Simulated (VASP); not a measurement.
# K2Pd (P4/mmm) in VASP: single point with PBEsol

Aim: the single point of K2Pd with PBEsol.

All numbers are computed with VASP 6.6.1; they aren't measurements. Logs are shortened: lines on timing, memory, paths and dates and some standing lists are left out, and cuts for length are marked.

### 1 The cell of the first run

The structure is tetragonal, space group P4/mmm (No. 123). Conventional cell: a = 5.657 Å, b = 5.657 Å, c = 3.335 Å, α = 90.00°, β = 90.00°, γ = 90.00°. K (site symmetry mmm) has 4 Pd at 3.28 Å and 6 K at 3.33 to 4.00 Å within 4.3 Å. Pd (site symmetry 4/mmm) has 8 K at 3.28 Å and 2 Pd at 3.33 Å within 4.3 Å.

### 2 Single point, PBEsol

The input, INCAR:

```
SYSTEM = K2Pd
  PREC = Accurate
  ENCUT = 520
  EDIFF = 1E-6
  ISMEAR = 1
  SIGMA = 0.1
  LREAL = .FALSE.
  LASPH = .TRUE.
  NELM = 60
  ALGO = Normal
  ISIF = 2
  LWAVE = .FALSE.
  LCHARG = .FALSE.
  GGA = PS
  NBANDS = 21
```

The input, KPOINTS:

```
Automatic mesh
0
G
  8 8 12
  0 0 0
```

The input, POSCAR:

```
K2Pd
1.0
    5.6567420558      0.0000000000      0.0000000000
    0.0000000000      5.6567420558      0.0000000000
    0.0000000000      0.0000000000      3.3345932257
K Pd
2 1
Direct
    0.0000000000      0.5000000000      0.5000000000
    0.5000000000      0.0000000000      0.5000000000
    0.0000000000      0.0000000000      0.0000000000
```

Potentials or basis: VASP PAW PBE potentials, release 64 (K_sv, Pd).

Command:

```bash
$ cat potpaw_PBE.64/K_sv/POTCAR potpaw_PBE.64/Pd/POTCAR > POTCAR
$ mpirun -np 1 vasp_std > vasp.out
```

OUTCAR:

```text
SYSTEM = K2Pd
   PREC = Accurate
   ENCUT = 520
   EDIFF = 1E-6
   ISMEAR = 1
   LREAL = .FALSE.
   LASPH = .TRUE.
   NELM = 60
   ISIF = 2
   GGA = PS

 ion  position               nearest neighbor table
   1  0.000  0.500  0.500-   3 3.28   3 3.28   3 3.28   3 3.28
   2  0.500  0.000  0.500-   3 3.28   3 3.28   3 3.28   3 3.28
   3  0.000  0.000  0.000-   1 3.28   2 3.28   1 3.28   2 3.28   1 3.28   1 3.28   2 3.28   2 3.28

  LATTYP: Found a simple tetragonal cell.
 ALAT       =     5.6567420558
 C/A-ratio  =     0.5894900621

  Lattice vectors:

 A1 = (   5.6567420558,   0.0000000000,   0.0000000000)
 A2 = (   0.0000000000,   5.6567420558,   0.0000000000)
 A3 = (   0.0000000000,   0.0000000000,   3.3345932257)

Analysis of symmetry for initial positions (statically):
=====================================================================
 Subroutine PRICEL returns:
 Original cell was already a primitive cell.

 Routine SETGRP: Setting up the symmetry group for a
 simple tetragonal supercell.

 Subroutine GETGRP returns: Found 16 space group operations
 (whereof 16 operations were pure point group operations)
 out of a pool of 16 trial point group operations.

The static configuration has the point symmetry D_4h.

Analysis of symmetry for dynamics (positions and initial velocities):
=====================================================================
 Subroutine PRICEL returns:
 Original cell was already a primitive cell.

 Routine SETGRP: Setting up the symmetry group for a
 simple tetragonal supercell.

 Subroutine GETGRP returns: Found 16 space group operations
 (whereof 16 operations were pure point group operations)
 out of a pool of 16 trial point group operations.

The dynamic configuration has the point symmetry D_4h.

 Subroutine INISYM returns: Found 16 space group operations
 (whereof 16 operations are pure point group operations),
 and found     1 'primitive' translations

----------------------------------------------------------------------------------------

                                     Primitive cell

  volume of cell :     106.7028

  direct lattice vectors                    reciprocal lattice vectors
     5.656742056  0.000000000  0.000000000     0.176780201  0.000000000  0.000000000
     0.000000000  5.656742056  0.000000000     0.000000000  0.176780201  0.000000000
     0.000000000  0.000000000  3.334593226     0.000000000  0.000000000  0.299886653

  length of vectors
     5.656742056  5.656742056  3.334593226     0.176780201  0.176780201  0.299886653

  position of ions in fractional coordinates (direct lattice)
     0.000000000  0.500000000  0.500000000
     0.500000000  0.000000000  0.500000000
[... 81 lines left out ...]
   EDIFFG = 0.1E-04   stopping-criterion for IOM
   NSW    =      0    number of steps for IOM
   IBRION =     -1    ionic relax: 0-MD 1-quasi-New 2-CG
   NFREE  =      0    steps in history (QN), initial steepest desc. (CG)
   ISIF   =      2    stress and relaxation
   ISYM   =      2    0-nonsym 1-usesym 2-fastsym
   POTIM  = 0.5000    time-step for ionic-motion
   TEBEG  =    0.0;   TEEND  =   0.0 temperature during run
   PSTRESS=    0.0 pullay stress
   NELECT =      28.0000    total number of electrons
   NUPDOWN=      -1.0000    fix difference up-down
   EMIN   =  10.00;   EMAX   =-10.00  energy-range for DOS
   EFERMI =   0.00;   METHOD = LEGACY
   ISMEAR =     1;   SIGMA  =   0.10  broadening in eV -4-tet -1-fermi 0-gaus
   EFERMI_NEDOS =   21; number of points for ismear=-14 and -15
   IALGO  =     38    algorithm
   IMIX   =      4    mixing-type and parameters
     AMIX     =   0.40;   BMIX     =  1.00
     AMIX_MAG =   1.60;   BMIX_MAG =  1.00
  volume/ion in A,a.u.               =      35.57       240.02
  Fermi-wavevector in a.u.,A,eV,Ry     =   1.048099  1.980620 14.946156  1.098511
  Thomas-Fermi vector in A             =   2.183007
   LORBIT       =      0    0 simple, 1 ext, 2 COOP (PROOUT), +10 PAW based schemes
   GGA     = PS    functional components
   LHFCALC =     F    Hartree Fock is set to
   AEXX    =    0.0000 exact exchange contribution
   IVDW    =     0    specifies the selected vdW correction
   LEPSILON=     F    determine dielectric tensor
   LRPA    =     F    only Hartree local field effects (RPA)
 non-spin polarized calculation
 Methfessel and Paxton  Order N= 1 SIGMA  =   0.10
  energy-cutoff  :      520.00
  volume of cell :      106.70
 maximum number of plane-waves:      2912
   NGX = 21   NGY = 21   NGZ = 13

 number of electron      27.9999998 magnetization

 Free energy of the ion-electron system (eV)
  ---------------------------------------------------
  ext. energy  EPLUGINS =         0.00000000
  ---------------------------------------------------
  free energy    TOTEN  =        -7.55094255 eV

  energy without entropy =       -7.55161440  energy(sigma->0) =       -7.55116650

 E-fermi :   1.7232     XC(G=0):  -7.8353

 val. band max:        1.7160229650   @ k =   0.2500   0.1250   0.4167
 cond. band min:       1.7352133858   @ k =   0.5000   0.0000   0.2500
 fundamental gap:      0.0191904208
 Fermi energy:         1.7232456958

 k-point     1 :       0.0000    0.0000    0.0000
  band No.  band energies     occupation
      1     -29.4823      2.00000
      2     -29.4581      2.00000
      3     -13.1542      2.00000
      4     -13.1542      2.00000
      5     -12.9148      2.00000
      6     -12.9148      2.00000
[... 565 lines left out ...]
     20       6.2970      0.00000
     21       6.5687      0.00000

 [... further k-points ...]

------------------------ aborting loop because EDIFF is reached ----------------------------------------

  FORCE on cell =-STRESS in cart. coord.  units (eV):
  Direction    XX          YY          ZZ          XY          YZ          ZX
  --------------------------------------------------------------------------------------
  -------------------------------------------------------------------------------------
  Total        0.0006187      0.0006187      0.0233662      0.0000000      0.0000000      0.0000000
  in kB        0.0092903      0.0092903      0.3508519      0.0000000      0.0000000      0.0000000
  external PRESSURE =       0.1231442 kB  Pullay stress =       0.0000000 kB

 VOLUME and BASIS-vectors are now :
 -----------------------------------------------------------------------------
  energy-cutoff  :      520.00
  volume of cell :      106.70
      direct lattice vectors                 reciprocal lattice vectors
     5.656742056  0.000000000  0.000000000     0.176780201  0.000000000  0.000000000
     0.000000000  5.656742056  0.000000000     0.000000000  0.176780201  0.000000000
     0.000000000  0.000000000  3.334593226     0.000000000  0.000000000  0.299886653

 POSITION                                       TOTAL-FORCE (eV/Angst)
 -----------------------------------------------------------------------------------
      0.00000      2.82837      1.66730         0.000000      0.000000      0.000000
      2.82837      0.00000      1.66730         0.000000      0.000000      0.000000
      0.00000      0.00000      0.00000         0.000000      0.000000      0.000000
 -----------------------------------------------------------------------------------
    total drift:                                0.000000      0.000000     -0.000000

  FREE ENERGIE OF THE ION-ELECTRON SYSTEM (eV)
  ---------------------------------------------------
  free  energy   TOTEN  =        -7.5509425493 eV

  energy  without entropy=       -7.5516144042  energy(sigma->0) =       -7.55116650
```

OSZICAR:

```text
N       E                     dE             d eps       ncg     rms          rms(c)
DAV:   1     0.188114162092E+03    0.18811E+03   -0.12698E+04  4418   0.116E+03
DAV:   2     0.376431342614E+01   -0.18435E+03   -0.17615E+03  4887   0.321E+02
DAV:   3    -0.798315882784E+01   -0.11747E+02   -0.11654E+02  7729   0.654E+01
DAV:   4    -0.853842883474E+01   -0.55527E+00   -0.55375E+00  6131   0.110E+01
DAV:   5    -0.855789146457E+01   -0.19463E-01   -0.19461E-01  6655   0.148E+00    0.592E+00
DAV:   6    -0.776640178201E+01    0.79149E+00   -0.28023E+00  4863   0.701E+00    0.605E+00
DAV:   7    -0.762380478146E+01    0.14260E+00   -0.67814E-01  6814   0.415E+00    0.324E+00
DAV:   8    -0.755190436166E+01    0.71900E-01   -0.26144E-01  4861   0.197E+00    0.779E-01
DAV:   9    -0.755122546673E+01    0.67889E-03   -0.36611E-02  5495   0.877E-01    0.217E-01
DAV:  10    -0.755091969618E+01    0.30577E-03   -0.25087E-03  5525   0.227E-01    0.757E-02
DAV:  11    -0.755094755854E+01   -0.27862E-04   -0.12670E-04  6341   0.594E-02    0.290E-02
DAV:  12    -0.755094181359E+01    0.57449E-05   -0.54962E-05  5618   0.334E-02    0.644E-03
DAV:  13    -0.755094254926E+01   -0.73566E-06   -0.77348E-06  5590   0.121E-02
   1 F= -.75509425E+01 E0= -.75511665E+01  d E =0.671855E-03
```

Run time: 2 min. Hardware: 1 thread of Intel Xeon 8481C, shared host; peak memory 0.37 GiB.

Results:

```yaml
Free_energy: -7.5509 eV
Pressure: 0.0 GPa
Band_gap_on_the_k_mesh: zero (bands 14 and 15 overlap by 2.14 eV)
```

Caveat: the PAW data sets were made with another functional, which shifts forces and pressure a little.
